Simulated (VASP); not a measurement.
# SnAu3 (P6_3/mmc) in VASP: further runs

Runs on SnAu3. Level: r2SCAN. Tasks: single point.

All numbers are computed with VASP 6.6.1; they aren't measurements. Logs are shortened: lines on timing, memory, paths and dates and some standing lists are left out, and cuts for length are marked.

## 1. The cell of the first run

It takes space group P6_3/mmc (No. 194, hexagonal). The conventional cell has a = 5.791 Å, b = 5.791 Å, c = 4.937 Å, α = 90.00°, β = 90.00°, γ = 120.00°. Sn (site symmetry -6m2) has 12 Au at 2.90 to 2.99 Å within 3.8 Å. Au (site symmetry mm2) has 8 Au at 2.88 to 2.98 Å and 4 Sn at 2.90 to 2.99 Å within 3.8 Å.

## 2. Single point, r2SCAN (17.92 Å³/atom)

POSCAR reads:

```
SnAu3
1.0
    5.7908569997      0.0000000000      0.0000000000
   -2.8954284999      5.0150292714      0.0000000000
    0.0000000000      0.0000000000      4.9369197922
Sn Au
2 6
Direct
    0.3333333333      0.6666666667      0.7500000000
    0.6666666667      0.3333333333      0.2500000000
    0.1656073852      0.3312147703      0.2500000000
    0.6687852297      0.8343926148      0.2500000000
    0.1656073852      0.8343926148      0.2500000000
    0.8343926148      0.6687852297      0.7500000000
    0.3312147703      0.1656073852      0.7500000000
    0.8343926148      0.1656073852      0.7500000000
```

INCAR.step1 reads:

```
SYSTEM = SnAu3
PREC = Accurate
ENCUT = 550
ISMEAR = 0
SIGMA = 0.1
LREAL = .FALSE.
LASPH = .TRUE.
NELM = 120
NBANDS = 57
GGA = PE
ALGO = Normal
EDIFF = 1E-5
LWAVE = .TRUE.
LCHARG = .FALSE.
GGA_COMPAT = .FALSE.
```

INCAR.step2 reads:

```
SYSTEM = SnAu3
PREC = Accurate
ENCUT = 550
EDIFF = 1E-6
ISMEAR = 0
SIGMA = 0.1
LREAL = .FALSE.
LASPH = .TRUE.
NELM = 120
ALGO = Normal
ISIF = 2
LWAVE = .FALSE.
LCHARG = .TRUE.
METAGGA = R2SCAN
LMIXTAU = .TRUE.
LELF = .TRUE.
LVHAR = .TRUE.
NBANDS = 57
ISTART = 1
GGA_COMPAT = .FALSE.
```

KPOINTS reads:

```
Automatic mesh
0
G
  6 6 8
  0 0 0
```

Potentials or basis: VASP PAW PBE potentials, release 64 (Sn_d, Au).

The run is started by

```console
> cat potpaw_PBE.64/Sn_d/POTCAR potpaw_PBE.64/Au/POTCAR > POTCAR
> cp INCAR.step1 INCAR
> mpirun -np 1 vasp_std > vasp.out
> cp INCAR.step2 INCAR
> mpirun -np 1 vasp_std > vasp.out
```

OUTCAR:

```text
SYSTEM = SnAu3
   PREC = Accurate
   ENCUT = 550
   EDIFF = 1E-6
   ISMEAR = 0
   LREAL = .FALSE.
   LASPH = .TRUE.
   NELM = 120
   ISIF = 2
   METAGGA = R2SCAN
   ISTART = 1

 ion  position               nearest neighbor table
   1  0.333  0.667  0.750-   8 2.90   8 2.90   6 2.90   6 2.90   7 2.90   7 2.90   5 2.99   5 2.99
                             4 2.99   4 2.99   3 2.99   3 2.99
   2  0.667  0.333  0.250-   5 2.90   5 2.90   3 2.90   3 2.90   4 2.90   4 2.90   8 2.99   8 2.99
                             7 2.99   7 2.99   6 2.99   6 2.99
   3  0.166  0.331  0.250-   4 2.88   5 2.88   2 2.90   2 2.90   4 2.91   5 2.91   7 2.98   7 2.98
                             8 2.98   8 2.98   1 2.99   1 2.99
   4  0.669  0.834  0.250-   3 2.88   5 2.88   2 2.90   2 2.90   3 2.91   5 2.91   6 2.98   6 2.98
                             8 2.98   8 2.98   1 2.99   1 2.99
   5  0.166  0.834  0.250-   4 2.88   3 2.88   2 2.90   2 2.90   4 2.91   3 2.91   6 2.98   6 2.98
                             7 2.98   7 2.98   1 2.99   1 2.99
   6  0.834  0.669  0.750-   7 2.88   8 2.88   1 2.90   1 2.90   7 2.91   8 2.91   4 2.98   4 2.98
                             5 2.98   5 2.98   2 2.99   2 2.99
   7  0.331  0.166  0.750-   6 2.88   8 2.88   1 2.90   1 2.90   6 2.91   8 2.91   3 2.98   3 2.98
                             5 2.98   5 2.98   2 2.99   2 2.99
   8  0.834  0.166  0.750-   7 2.88   6 2.88   1 2.90   1 2.90   7 2.91   6 2.91   3 2.98   3 2.98
                             4 2.98   4 2.98   2 2.99   2 2.99

  LATTYP: Found a hexagonal cell.
 ALAT       =     5.7908569997
 C/A-ratio  =     0.8525369893

  Lattice vectors:

 A1 = (   5.7908569997,   0.0000000000,   0.0000000000)
 A2 = (  -2.8954284999,   5.0150292714,   0.0000000000)
 A3 = (   0.0000000000,   0.0000000000,   4.9369197922)

Analysis of symmetry for initial positions (statically):
=====================================================================
 Subroutine PRICEL returns:
 Original cell was already a primitive cell.

 Routine SETGRP: Setting up the symmetry group for a
 hexagonal supercell.

 Subroutine GETGRP returns: Found 24 space group operations
 (whereof 12 operations were pure point group operations)
 out of a pool of 24 trial point group operations.

The static configuration has the point symmetry D_3d.
 The point group associated with its full space group is D_6h.

Analysis of symmetry for dynamics (positions and initial velocities):
=====================================================================
 Subroutine PRICEL returns:
 Original cell was already a primitive cell.

 Routine SETGRP: Setting up the symmetry group for a
 hexagonal supercell.

 Subroutine GETGRP returns: Found 24 space group operations
 (whereof 12 operations were pure point group operations)
 out of a pool of 24 trial point group operations.

The dynamic configuration has the point symmetry D_3d.
 The point group associated with its full space group is D_6h.

 Subroutine INISYM returns: Found 24 space group operations
 (whereof 12 operations are pure point group operations),
 and found     1 'primitive' translations

----------------------------------------------------------------------------------------

                                     Primitive cell

  volume of cell :     143.3747

  direct lattice vectors                    reciprocal lattice vectors
     5.790857000  0.000000000  0.000000000     0.172686012  0.099700315  0.000000000
    -2.895428500  5.015029271  0.000000000     0.000000000  0.199400631  0.000000000
     0.000000000  0.000000000  4.936919792     0.000000000  0.000000000  0.202555448

  length of vectors
     5.790857000  5.790857000  4.936919792     0.199400631  0.199400631  0.202555448

  position of ions in fractional coordinates (direct lattice)
     0.333333333  0.666666667  0.750000000
     0.666666667  0.333333333  0.250000000
     0.165607385  0.331214770  0.250000000
     0.668785230  0.834392615  0.250000000
     0.165607385  0.834392615  0.250000000
     0.834392615  0.668785230  0.750000000
     0.331214770  0.165607385  0.750000000
     0.834392615  0.165607385  0.750000000

  ion indices of the primitive-cell ions
   primitive index   ion index
                 1           1
                 2           2
                 3           3
                 4           4
                 5           5
                 6           6
                 7           7
                 8           8

----------------------------------------------------------------------------------------

 KPOINTS: Automatic mesh

Automatic generation of k-mesh.
 Grid dimensions read from file:
 generate k-points for:    6    6    8

 Generating k-lattice:

  Cartesian coordinates                     Fractional coordinates (reciprocal lattice)
     0.028781002  0.016616719  0.000000000     0.166666667 -0.000000000  0.000000000
[... 60 lines left out ...]
   EFERMI_NEDOS =   21; number of points for ismear=-14 and -15
   IALGO  =     38    algorithm
   IMIX   =      4    mixing-type and parameters
     AMIX     =   0.40;   BMIX     =  1.00
     AMIX_MAG =   1.60;   BMIX_MAG =  1.00
  volume/ion in A,a.u.               =      17.92       120.94
  Fermi-wavevector in a.u.,A,eV,Ry     =   1.422198  2.687564 27.519776  2.022646
  Thomas-Fermi vector in A             =   2.542927
   LORBIT       =      0    0 simple, 1 ext, 2 COOP (PROOUT), +10 PAW based schemes
   METAGGA = R2SCAN    functional components
   LHFCALC =     F    Hartree Fock is set to
   AEXX    =    0.0000 exact exchange contribution
   IVDW    =     0    specifies the selected vdW correction
   LEPSILON=     F    determine dielectric tensor
   LRPA    =     F    only Hartree local field effects (RPA)
 non-spin polarized calculation
 Gauss-broadening in eV      SIGMA  =   0.10
  energy-cutoff  :      550.00
  volume of cell :      143.37
 maximum number of plane-waves:      4233
 NGX is ok and might be reduce to    48
   NGX = 23   NGY = 23   NGZ = 19

 number of electron      93.9999998 magnetization

 Free energy of the ion-electron system (eV)
  ---------------------------------------------------
  ext. energy  EPLUGINS =         0.00000000
  ---------------------------------------------------
  free energy    TOTEN  =      -352.79989557 eV

  energy without entropy =     -352.78813836  energy(sigma->0) =     -352.79401697

 E-fermi :  10.2968     XC(G=0): -13.4320

 val. band max:       10.2946187013   @ k =   0.1667   0.0000   0.1250
 cond. band min:      10.3989789606   @ k =   0.3333   0.1667   0.0000
 fundamental gap:      0.1043602593
 Fermi energy:        10.2968375675

 k-point     1 :       0.0000    0.0000    0.0000
  band No.  band energies     occupation
      1     -12.2505      2.00000
      2     -12.2376      2.00000
      3     -12.2223      2.00000
      4     -12.2223      2.00000
      5     -12.2057      2.00000
      6     -12.2057      2.00000
[... 49 lines left out ...]
     56      15.6842      0.00000
     57      15.7832      0.00000

 k-point     2 :       0.1667    0.0000    0.0000
  band No.  band energies     occupation
      1     -12.2485      2.00000
      2     -12.2371      2.00000
      3     -12.2224      2.00000
      4     -12.2207      2.00000
      5     -12.2048      2.00000
      6     -12.2039      2.00000
[... 49 lines left out ...]
     56      15.6108      0.00000
     57      15.8031      0.00000

 k-point     3 :       0.3333   -0.0000    0.0000
  band No.  band energies     occupation
      1     -12.2443      2.00000
      2     -12.2365      2.00000
      3     -12.2226      2.00000
      4     -12.2169      2.00000
      5     -12.2025      2.00000
      6     -12.2024      2.00000
[... 1194 lines left out ...]
      1     -12.2426      2.00000
      2     -12.2381      2.00000
      3     -12.2225      2.00000
      4     -12.2217      2.00000
      5     -12.2152      2.00000
      6     -12.2151      2.00000
[... 49 lines left out ...]
     56      17.5134      0.00000
     57      18.9295      0.00000

 k-point    24 :       0.3333   -0.0000    0.3750
  band No.  band energies     occupation
      1     -12.2394      2.00000
      2     -12.2363      2.00000
      3     -12.2202      2.00000
      4     -12.2166      2.00000
      5     -12.2118      2.00000
      6     -12.2113      2.00000
[... 49 lines left out ...]
     56      17.3505      0.00000
     57      17.5274      0.00000

 [... further k-points ...]

------------------------ aborting loop because EDIFF is reached ----------------------------------------

  FORCE on cell =-STRESS in cart. coord.  units (eV):
  Direction    XX          YY          ZZ          XY          YZ          ZX
  --------------------------------------------------------------------------------------
  -------------------------------------------------------------------------------------
  Total        7.7655194      7.7655194      7.7481694     -0.0000000      0.0000000      0.0000000
  in kB       86.7778147     86.7778147     86.5839324     -0.0000000      0.0000000      0.0000000
  external PRESSURE =      86.7131872 kB  Pullay stress =       0.0000000 kB

 VOLUME and BASIS-vectors are now :
 -----------------------------------------------------------------------------
  energy-cutoff  :      550.00
  volume of cell :      143.37
      direct lattice vectors                 reciprocal lattice vectors
     5.790857000  0.000000000  0.000000000     0.172686012  0.099700315  0.000000000
    -2.895428500  5.015029271  0.000000000     0.000000000  0.199400631  0.000000000
     0.000000000  0.000000000  4.936919792     0.000000000  0.000000000  0.202555448

 POSITION                                       TOTAL-FORCE (eV/Angst)
 -----------------------------------------------------------------------------------
     -0.00000      3.34335      3.70269         0.000000      0.000000      0.000000
      2.89543      1.67168      1.23423        -0.000000      0.000000      0.000000
      0.00000      1.66105      1.23423        -0.000000      0.013695     -0.000000
      1.45692      4.18450      1.23423        -0.011860     -0.006847      0.000000
     -1.45692      4.18450      1.23423         0.011860     -0.006847      0.000000
      2.89543      3.35398      3.70269         0.000000     -0.013695      0.000000
      1.43851      0.83053      3.70269         0.011860      0.006847     -0.000000
      4.35234      0.83053      3.70269        -0.011860      0.006847     -0.000000
 -----------------------------------------------------------------------------------
    total drift:                               -0.000000      0.000000      0.000000

  FREE ENERGIE OF THE ION-ELECTRON SYSTEM (eV)
  ---------------------------------------------------
  free  energy   TOTEN  =      -352.7998955713 eV

  energy  without entropy=     -352.7881383639  energy(sigma->0) =     -352.79401697
```

Wall time 19 min (1 thread of Intel Xeon Platinum 8488C (Sapphire Rapids), shared host); peak memory 0.48 GiB.

Results:

| Quantity | Value |
| --- | --- |
| Free energy | -352.7999 eV |
| Pressure | 8.7 GPa |
| Largest force | 0.014 eV/Å |
| Band gap on the k mesh | zero (bands 47 and 48 overlap by 3.25 eV) |

Forces in eV/Å, atoms in the order of the input:
```
Sn   0.000  0.000  0.000
Sn   0.000  0.000  0.000
Au   0.000  0.014  0.000
Au  -0.012 -0.007  0.000
Au   0.012 -0.007  0.000
Au   0.000 -0.014  0.000
Au   0.012  0.007  0.000
Au  -0.012  0.007  0.000
```

Levels at points of the mesh, in eV from the Fermi level:
```
           k point  band 44  band 45  band 46  band 47  band 48  band 49  band 50  band 51
(0.00, 0.00, 0.00)    -1.89    -1.44    -1.44    -0.44    -0.44    -0.27     2.78     2.78
(0.50, 0.00, 0.00)    -1.33    -0.62    -0.37     0.48     0.77     1.87     2.26     3.11
(0.00, 0.00, 0.50)    -1.94    -1.94    -1.94    -1.65    -1.65     0.74     0.74     2.04
(0.50, 0.00, 0.50)    -2.93    -1.82    -1.82    -0.83    -0.83     3.70     3.70     4.51
```

Caveat: the cell stands under pressure; the PAW data sets were made with another functional, which shifts forces and pressure a little; spin-orbit coupling is left out, which moves the levels of the heavy elements.

## 3. Single point, r2SCAN (18.49 Å³/atom)

This run uses another cell than the first one, of 18.49 Å³/atom.

POSCAR reads:

```
SnAu3
1.0
    5.8353370380      0.0000000000      0.0000000000
   -2.9176685190      5.0535501146      0.0000000000
    0.0000000000      0.0000000000      5.0171113856
Sn Au
2 6
Direct
    0.3333333333      0.6666666667      0.7500000000
    0.6666666667      0.3333333333      0.2500000000
    0.1656308557      0.3312617113      0.2500000000
    0.6687382887      0.8343691443      0.2500000000
    0.1656308557      0.8343691443      0.2500000000
    0.8343691443      0.6687382887      0.7500000000
    0.3312617113      0.1656308557      0.7500000000
    0.8343691443      0.1656308557      0.7500000000
```

INCAR.step1 reads:

```
PREC = Accurate
ENCUT = 550
ISMEAR = 0
SIGMA = 0.1
LREAL = F
LASPH = T
NELM = 120
NBANDS = 57
GGA = PE
ALGO = Normal
EDIFF = 1E-5
LWAVE = T
LCHARG = F
GGA_COMPAT = F
```

INCAR.step2 reads:

```
PREC = Accurate
ENCUT = 550
EDIFF = 1E-6
ISMEAR = 0
SIGMA = 0.1
LREAL = F
LASPH = T
NELM = 120
ALGO = Normal
ISIF = 2
LWAVE = F
LCHARG = T
METAGGA = R2SCAN
LMIXTAU = T
LELF = T
LVHAR = T
NBANDS = 57
ISTART = 1
GGA_COMPAT = F
```

KPOINTS reads:

```
regular mesh
0
Gamma
  6 6 8
```

Potentials or basis: VASP PAW PBE potentials, release 64 (Sn_d, Au).

The run is started by

```console
> cat potpaw_PBE.64/Sn_d/POTCAR potpaw_PBE.64/Au/POTCAR > POTCAR
> cp INCAR.step1 INCAR
> mpirun -np 1 vasp_std > vasp.out
> cp INCAR.step2 INCAR
> mpirun -np 1 vasp_std > vasp.out
```

Run time: 9.4 min. Hardware: 1 thread of Intel Xeon 6975P-C (Granite Rapids), shared host; peak memory 0.48 GiB.

It converged, with:

```yaml
Free_energy: -352.9802 eV
Pressure: 4.0 GPa
Band_gap_on_the_k_mesh: zero (bands 47 and 48 overlap by 3.08 eV)
```

Levels at points of the mesh, in eV from the Fermi level:
| k point | band 45 | band 46 | band 47 | band 48 | band 49 | band 50 |
| --- | --- | --- | --- | --- | --- | --- |
| (0.00, 0.00, 0.00) | -1.39 | -1.39 | -0.40 | -0.40 | -0.37 | 2.72 |
| (0.50, 0.00, 0.00) | -0.72 | -0.46 | 0.53 | 0.76 | 1.76 | 2.23 |
| (0.00, 0.00, 0.50) | -1.83 | -1.83 | -1.53 | -1.53 | 0.71 | 0.71 |
| (0.50, 0.00, 0.50) | -1.77 | -1.77 | -0.77 | -0.77 | 3.68 | 3.68 |

Caveat: the cell stands under pressure; the PAW data sets were made with another functional, which shifts forces and pressure a little; spin-orbit coupling is left out, which moves the levels of the heavy elements.

## 4. Single point, r2SCAN (19.64 Å³/atom)

This run uses another cell than the first one, of 19.64 Å³/atom.

POSCAR reads:

```
SnAu3
1.0
    5.9163967591      0.0000000000      0.0000000000
   -2.9581983795      5.1237498922      0.0000000000
    0.0000000000      0.0000000000      5.1824669682
Sn Au
2 6
Direct
    0.3333333333      0.6666666667      0.7500000000
    0.6666666667      0.3333333333      0.2500000000
    0.1653962323      0.3307924645      0.2500000000
    0.6692075355      0.8346037677      0.2500000000
    0.1653962323      0.8346037677      0.2500000000
    0.8346037677      0.6692075355      0.7500000000
    0.3307924645      0.1653962323      0.7500000000
    0.8346037677      0.1653962323      0.7500000000
```

INCAR.step1 reads:

```
ALGO = Normal
EDIFF = 1E-5
ENCUT = 550
GGA = PE
GGA_COMPAT = False
ISMEAR = 0
LASPH = True
LCHARG = False
LREAL = False
LWAVE = True
NBANDS = 57
NELM = 120
PREC = Accurate
SIGMA = 0.1
```

INCAR.step2 reads:

```
ALGO = Normal
EDIFF = 1E-6
ENCUT = 550
GGA_COMPAT = False
ISIF = 2
ISMEAR = 0
ISTART = 1
LASPH = True
LCHARG = False
LMIXTAU = True
LREAL = False
LWAVE = False
METAGGA = R2SCAN
NBANDS = 57
NELM = 120
PREC = Accurate
SIGMA = 0.1
```

KPOINTS reads:

```
k-points
0
Gamma
  6 6 8
```

The run is started by

```console
> cat potpaw_PBE.64/Sn_d/POTCAR potpaw_PBE.64/Au/POTCAR > POTCAR
> cp INCAR.step1 INCAR
> mpirun -np 1 vasp_std > vasp.out
> cp INCAR.step2 INCAR
> mpirun -np 1 vasp_std > vasp.out
```

It took 15 min on 1 thread of Intel Xeon Platinum 8488C (Sapphire Rapids), shared host; peak memory 0.49 GiB.

The run converged. Its results:

| Property | Result |
| --- | --- |
| Free energy | -353.0003 eV |
| Pressure | -2.9 GPa |
| Band gap on the k mesh | zero (bands 47 and 48 overlap by 2.80 eV) |

Levels at points of the mesh, in eV from the Fermi level:
| k point | band 43 | band 44 | band 45 | band 46 | band 47 | band 48 | band 49 | band 50 | band 51 | band 52 |
| --- | --- | --- | --- | --- | --- | --- | --- | --- | --- | --- |
| (0.00, 0.00, 0.00) | -1.78 | -1.76 | -1.29 | -1.29 | -0.56 | -0.34 | -0.34 | 2.58 | 2.58 | 2.65 |
| (0.50, 0.00, 0.00) | -2.57 | -1.15 | -0.91 | -0.64 | 0.61 | 0.73 | 1.53 | 2.11 | 3.01 | 3.78 |
| (0.00, 0.00, 0.50) | -1.64 | -1.64 | -1.64 | -1.64 | -1.33 | -1.33 | 0.64 | 0.64 | 1.93 | 1.93 |
| (0.50, 0.00, 0.50) | -2.72 | -2.72 | -1.69 | -1.69 | -0.67 | -0.67 | 3.63 | 3.63 | 4.34 | 4.34 |

Caveat: the PAW data sets were made with another functional, which shifts forces and pressure a little; spin-orbit coupling is left out, which moves the levels of the heavy elements.

## 5. Summary

```tsv
cell	gap on the mesh (eV)	pressure (GPa)
a = 5.791, b = 5.791, c = 4.937 Å, angles 90.0, 90.0, 120.0°, 8 atoms, atomic positions A	none	8.7
a = 5.835, b = 5.835, c = 5.017 Å, angles 90.0, 90.0, 120.0°, 8 atoms, atomic positions A	none	4.0
a = 5.916, b = 5.916, c = 5.182 Å, angles 90.0, 90.0, 120.0°, 8 atoms, atomic positions B	none	-2.9
```

Alike in all rows: task single point; level r2SCAN; potentials or basis VASP PAW PBE potentials, release 64 (Sn_d, Au); no spin polarisation; k mesh 6 × 6 × 8; cutoff (eV) 550; smearing gaussian 0.1 eV.

Caveats: the PAW data sets were made with another functional, which shifts forces and pressure a little; spin-orbit coupling is left out, which moves the levels of the heavy elements; the cell stands under pressure (at least some runs).

Absolute energies hang on the potentials; compare differences alone.

The gap in the log of VASP goes by the Fermi energy; the results here count the filled bands.